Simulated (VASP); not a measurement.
# InAu3 (P-6m2) in VASP: single point with PBEsol

Aim: the single point of InAu3 with PBEsol.

All numbers are computed with VASP 6.6.1; they aren't measurements. Logs are shortened: lines on timing, memory, paths and dates and some standing lists are left out, and cuts for length are marked.

### Step 1. The cell of the first run

It takes space group P-6m2 (No. 187, hexagonal). Conventional cell: a = 3.161 Å, b = 3.161 Å, c = 9.058 Å, α = 90.00°, β = 90.00°, γ = 120.00°. Within 3.8 Å of In (site symmetry -6m2) lie 6 Au at 2.90 Å and 6 In at 3.16 Å. Au (site symmetry -6m2) has 12 Au at 2.92 to 3.16 Å within 3.8 Å. Within 3.8 Å of Au (site symmetry 3m) lie 3 In at 2.90 Å and 9 Au at 2.92 to 3.16 Å.

### Step 2. Single point, PBEsol

INCAR reads:

```
PREC     = Accurate       # precision mode
ENCUT    = 520            # plane-wave cutoff, eV
EDIFF    = 1E-6           # SCF threshold, eV
ISMEAR   = 1              # smearing method
SIGMA    = 0.1            # smearing width, eV
LREAL    = F              # projectors in reciprocal space
LASPH    = T              # aspherical terms in the spheres
NELM     = 80             # most SCF steps
ALGO     = Normal         # electronic algorithm
ISIF     = 2              # what is computed and relaxed
LWAVE    = F              # write WAVECAR
LCHARG   = F              # write CHGCAR
GGA      = PS             # functional
NBANDS   = 31             # bands
```

KPOINTS reads:

```
Automatic mesh
0
Gamma
  8 8 3
```

POSCAR reads:

```
InAu3
1.0
    3.1605900000      0.0000000000      0.0000000000
   -1.5802950000      2.7371510000      0.0000000000
    0.0000000000      0.0000000000      9.0575750000
In Au
1 3
Direct
    0.6666666667      0.3333333333      0.0000000000
    0.6666666667      0.3333333333      0.5000000000
    0.3333333333      0.6666666667      0.2483950000
    0.3333333333      0.6666666667      0.7516050000
```

Potentials or basis: VASP PAW PBE potentials, release 64 (In_d, Au).

On the command line:

```
$ cat potpaw_PBE.64/In_d/POTCAR potpaw_PBE.64/Au/POTCAR > POTCAR
$ mpirun -np 1 vasp_std > vasp.out
```

OUTCAR:

```text
PREC = Accurate
   ENCUT = 520
   EDIFF = 1E-6
   ISMEAR = 1
   LREAL = F
   LASPH = T
   NELM = 80
   ISIF = 2
   GGA = PS

 ion  position               nearest neighbor table
   1  0.667  0.333  0.000-   3 2.90   4 2.90   3 2.90   4 2.90   3 2.90   4 2.90
   2  0.667  0.333  0.500-   3 2.92   4 2.92   3 2.92   4 2.92   3 2.92   4 2.92
   3  0.333  0.667  0.248-   1 2.90   1 2.90   1 2.90   2 2.92   2 2.92   2 2.92
   4  0.333  0.667  0.752-   1 2.90   1 2.90   1 2.90   2 2.92   2 2.92   2 2.92

  LATTYP: Found a hexagonal cell.
 ALAT       =     3.1605900000
 C/A-ratio  =     2.8657861349

  Lattice vectors:

 A1 = (   3.1605900000,   0.0000000000,   0.0000000000)
 A2 = (  -1.5802950000,   2.7371510000,   0.0000000000)
 A3 = (   0.0000000000,   0.0000000000,   9.0575750000)

Analysis of symmetry for initial positions (statically):
=====================================================================
 Subroutine PRICEL returns:
 Original cell was already a primitive cell.

 Routine SETGRP: Setting up the symmetry group for a
 hexagonal supercell.

 Subroutine GETGRP returns: Found 12 space group operations
 (whereof 12 operations were pure point group operations)
 out of a pool of 24 trial point group operations.

The static configuration has the point symmetry D_3h.

Analysis of symmetry for dynamics (positions and initial velocities):
=====================================================================
 Subroutine PRICEL returns:
 Original cell was already a primitive cell.

 Routine SETGRP: Setting up the symmetry group for a
 hexagonal supercell.

 Subroutine GETGRP returns: Found 12 space group operations
 (whereof 12 operations were pure point group operations)
 out of a pool of 24 trial point group operations.

The dynamic configuration has the point symmetry D_3h.

 Subroutine INISYM returns: Found 12 space group operations
 (whereof 12 operations are pure point group operations),
 and found     1 'primitive' translations

----------------------------------------------------------------------------------------

                                     Primitive cell

  volume of cell :      78.3572

  direct lattice vectors                    reciprocal lattice vectors
     3.160590000  0.000000000  0.000000000     0.316396622  0.182671690  0.000000000
    -1.580295000  2.737151000  0.000000000     0.000000000  0.365343381  0.000000000
     0.000000000  0.000000000  9.057575000     0.000000000  0.000000000  0.110404827

  length of vectors
     3.160590000  3.160589800  9.057575000     0.365343358  0.365343381  0.110404827

  position of ions in fractional coordinates (direct lattice)
     0.666666667  0.333333333  0.000000000
     0.666666667  0.333333333  0.500000000
     0.333333333  0.666666667  0.248395000
     0.333333333  0.666666667  0.751605000

  ion indices of the primitive-cell ions
   primitive index   ion index
                 1           1
                 2           2
                 3           3
                 4           4

----------------------------------------------------------------------------------------

 KPOINTS: Automatic mesh

Automatic generation of k-mesh.
 Grid dimensions read from file:
 generate k-points for:    8    8    3

 Generating k-lattice:

  Cartesian coordinates                     Fractional coordinates (reciprocal lattice)
     0.039549578  0.022833961  0.000000000     0.125000000 -0.000000000  0.000000000
     0.000000000  0.045667923  0.000000000     0.000000000  0.125000000  0.000000000
     0.000000000  0.000000000  0.036801609     0.000000000  0.000000000  0.333333333

  Length of vectors
     0.045667920  0.045667923  0.036801609

  Shift w.r.t. Gamma in fractional coordinates (k-lattice)
     0.000000000  0.000000000  0.000000000

 Subroutine IBZKPT returns following result:
 ===========================================

 Found     20 irreducible k-points:

 Following reciprocal coordinates:
            Coordinates               Weight
  0.000000  0.000000  0.000000      1.000000
  0.125000 -0.000000  0.000000      6.000000
  0.250000 -0.000000  0.000000      6.000000
  0.375000  0.000000  0.000000      6.000000
  0.500000 -0.000000  0.000000      3.000000
  0.125000  0.125000  0.000000      6.000000
[... 12 lines left out ...]
  0.250000  0.250000  0.333333     12.000000
  0.375000  0.250000  0.333333     12.000000
   k-points           NKPTS =     20   k-points in BZ     NKDIM =     20   number of bands    NBANDS=     31
   number of dos      NEDOS =    301   number of ions     NIONS =      4
   total plane-waves  NPLWV =  40320
   dimension x,y,z NGX =    24 NGY =   24 NGZ =   70
   dimension x,y,z NGXF=    48 NGYF=   48 NGZF=  140
   ions per type =               1   3
   NGX,Y,Z   is equivalent  to a cutoff of  12.62, 12.62, 12.85 a.u.
   NGXF,Y,Z  is equivalent  to a cutoff of  25.25, 25.25, 25.70 a.u.
 SYSTEM =  unknown system
   PREC   = accura    normal or accurate (medium, high low for compatibility)
   ISTART =      0    job   : 0-new  1-cont  2-samecut
   ICHARG =      2    charge: 1-file 2-atom 10-const
   ISPIN  =      1    spin polarized calculation?
   LNONCOLLINEAR =      F non collinear calculations
   LSORBIT =      F    spin-orbit coupling
   LASPH  =      T    aspherical Exc in radial PAW
   ENCUT  =  520.0 eV  38.22 Ry    6.18 a.u.   5.88  5.88 16.84*2*pi/ulx,y,z
   NELM   =     80;   NELMIN=  2; NELMDL= -5     # of ELM steps
   EDIFF  = 0.1E-05   stopping-criterion for ELM
   LREAL  =      F    real-space projection
   EDIFFG = 0.1E-04   stopping-criterion for IOM
   NSW    =      0    number of steps for IOM
   IBRION =     -1    ionic relax: 0-MD 1-quasi-New 2-CG
   NFREE  =      0    steps in history (QN), initial steepest desc. (CG)
   ISIF   =      2    stress and relaxation
   ISYM   =      2    0-nonsym 1-usesym 2-fastsym
   POTIM  = 0.5000    time-step for ionic-motion
   TEBEG  =    0.0;   TEEND  =   0.0 temperature during run
   PSTRESS=    0.0 pullay stress
   NELECT =      46.0000    total number of electrons
   NUPDOWN=      -1.0000    fix difference up-down
   EMIN   =  10.00;   EMAX   =-10.00  energy-range for DOS
   EFERMI =   0.00;   METHOD = LEGACY
   ISMEAR =     1;   SIGMA  =   0.10  broadening in eV -4-tet -1-fermi 0-gaus
   EFERMI_NEDOS =   21; number of points for ismear=-14 and -15
   IALGO  =     38    algorithm
   IMIX   =      4    mixing-type and parameters
     AMIX     =   0.40;   BMIX     =  1.00
     AMIX_MAG =   1.60;   BMIX_MAG =  1.00
  volume/ion in A,a.u.               =      19.59       132.20
  Fermi-wavevector in a.u.,A,eV,Ry     =   1.370780  2.590399 25.565869  1.879038
  Thomas-Fermi vector in A             =   2.496536
   LORBIT       =      0    0 simple, 1 ext, 2 COOP (PROOUT), +10 PAW based schemes
   GGA     = PS    functional components
   LHFCALC =     F    Hartree Fock is set to
   AEXX    =    0.0000 exact exchange contribution
   IVDW    =     0    specifies the selected vdW correction
   LEPSILON=     F    determine dielectric tensor
   LRPA    =     F    only Hartree local field effects (RPA)
 non-spin polarized calculation
 Methfessel and Paxton  Order N= 1 SIGMA  =   0.10
  energy-cutoff  :      520.00
  volume of cell :       78.36
 maximum number of plane-waves:      2132
 NGX is ok and might be reduce to    24
   NGX = 11   NGY = 11   NGZ = 33

 number of electron      46.0000002 magnetization

 Free energy of the ion-electron system (eV)
  ---------------------------------------------------
  ext. energy  EPLUGINS =         0.00000000
  ---------------------------------------------------
  free energy    TOTEN  =       -14.68102032 eV

  energy without entropy =      -14.68091980  energy(sigma->0) =      -14.68098681

 E-fermi :   8.2974     XC(G=0): -12.0113

 val. band max:        8.1094154794   @ k =   0.1250   0.1250   0.3333
 cond. band min:       8.3264177268   @ k =   0.3750   0.1250   0.0000
 fundamental gap:      0.2170022474
 Fermi energy:         8.2974292262

 k-point     1 :       0.0000    0.0000    0.0000
  band No.  band energies     occupation
      1      -6.6219      2.00000
      2      -6.5854      2.00000
      3      -6.5854      2.00000
      4      -6.2665      2.00000
      5      -6.2665      2.00000
      6      -1.7973      2.00000
[... 23 lines left out ...]
     30      20.1862      0.00000
     31      21.1616      0.00000

 k-point     2 :       0.1250   -0.0000    0.0000
  band No.  band energies     occupation
      1      -6.6250      2.00000
      2      -6.5553      2.00000
      3      -6.5211      2.00000
      4      -6.3182      2.00000
      5      -6.2770      2.00000
      6      -1.4638      2.00000
[... 23 lines left out ...]
     30      19.7691      0.00000
     31      20.5643      0.00000

 k-point     3 :       0.2500   -0.0000    0.0000
  band No.  band energies     occupation
      1      -6.7017      2.00000
      2      -6.4372      2.00000
      3      -6.4228      2.00000
      4      -6.3620      2.00000
      5      -6.3021      2.00000
      6      -0.4904      2.00000
[... 23 lines left out ...]
     30      18.9110      0.00000
     31      20.4525      0.00000

 k-point     4 :       0.3750    0.0000    0.0000
  band No.  band energies     occupation
      1      -6.7810      2.00000
      2      -6.5494      2.00000
      3      -6.3271      2.00000
      4      -6.2999      2.00000
      5      -6.1971      2.00000
      6       0.9486      2.00000
[... 499 lines left out ...]
     30      15.2259      0.00000
     31      17.1845      0.00000

 k-point    19 :       0.2500    0.2500    0.3333
  band No.  band energies     occupation
      1      -6.5926      2.00000
      2      -6.5319      2.00000
      3      -6.4079      2.00000
      4      -6.4020      2.00000
      5      -6.2117      2.00000
      6       1.7170      2.00000
[... 23 lines left out ...]
     30      15.5506      0.00000
     31      16.1877      0.00000

 k-point    20 :       0.3750    0.2500    0.3333
  band No.  band energies     occupation
      1      -6.5578      2.00000
      2      -6.5319      2.00000
      3      -6.4414      2.00000
      4      -6.3249      2.00000
      5      -6.2775      2.00000
      6       2.5129      2.00000
[... 23 lines left out ...]
     30      13.9950      0.00000
     31      15.1259      0.00000

------------------------ aborting loop because EDIFF is reached ----------------------------------------

  FORCE on cell =-STRESS in cart. coord.  units (eV):
  Direction    XX          YY          ZZ          XY          YZ          ZX
  --------------------------------------------------------------------------------------
  -------------------------------------------------------------------------------------
  Total       -3.3725323     -3.3725317     -4.1438094      0.0000000      0.0000000      0.0000000
  in kB      -68.9585051    -68.9584934    -84.7288861      0.0000000      0.0000000      0.0000000
  external PRESSURE =     -74.2152949 kB  Pullay stress =       0.0000000 kB

 VOLUME and BASIS-vectors are now :
 -----------------------------------------------------------------------------
  energy-cutoff  :      520.00
  volume of cell :       78.36
      direct lattice vectors                 reciprocal lattice vectors
     3.160590000  0.000000000  0.000000000     0.316396622  0.182671690  0.000000000
    -1.580295000  2.737151000  0.000000000     0.000000000  0.365343381  0.000000000
     0.000000000  0.000000000  9.057575000     0.000000000  0.000000000  0.110404827

 POSITION                                       TOTAL-FORCE (eV/Angst)
 -----------------------------------------------------------------------------------
      1.58030      0.91238      0.00000         0.000000     -0.000000      0.000000
      1.58030      0.91238      4.52879        -0.000000      0.000000      0.000000
     -0.00000      1.82477      2.24986        -0.000000     -0.000000      0.196901
     -0.00000      1.82477      6.80772         0.000000     -0.000000     -0.196901
 -----------------------------------------------------------------------------------
    total drift:                                0.000000     -0.000000      0.000000

  FREE ENERGIE OF THE ION-ELECTRON SYSTEM (eV)
  ---------------------------------------------------
  free  energy   TOTEN  =       -14.6810203176 eV

  energy  without entropy=      -14.6809197965  energy(sigma->0) =      -14.68098681
```

Run time: 23 s. Hardware: 1 thread of Intel Xeon 6975P-C (Granite Rapids), shared host; peak memory 0.21 GiB.

What came out:

```yaml
Free_energy: -14.6810 eV
Pressure: -7.4 GPa
Largest_force: 0.197 eV/Å
Band_gap_on_the_k_mesh: zero (band 23 reaches 9.27 eV, above the bottom of band 24 at 6.04 eV)
```

Forces on the atoms (eV/Å):
```
In   0.000  0.000  0.000
Au   0.000  0.000  0.000
Au   0.000  0.000  0.197
Au   0.000  0.000 -0.197
```

Caveat: the PAW data sets were made with another functional, which shifts forces and pressure a little; spin-orbit coupling is left out, which moves the levels of the heavy elements.
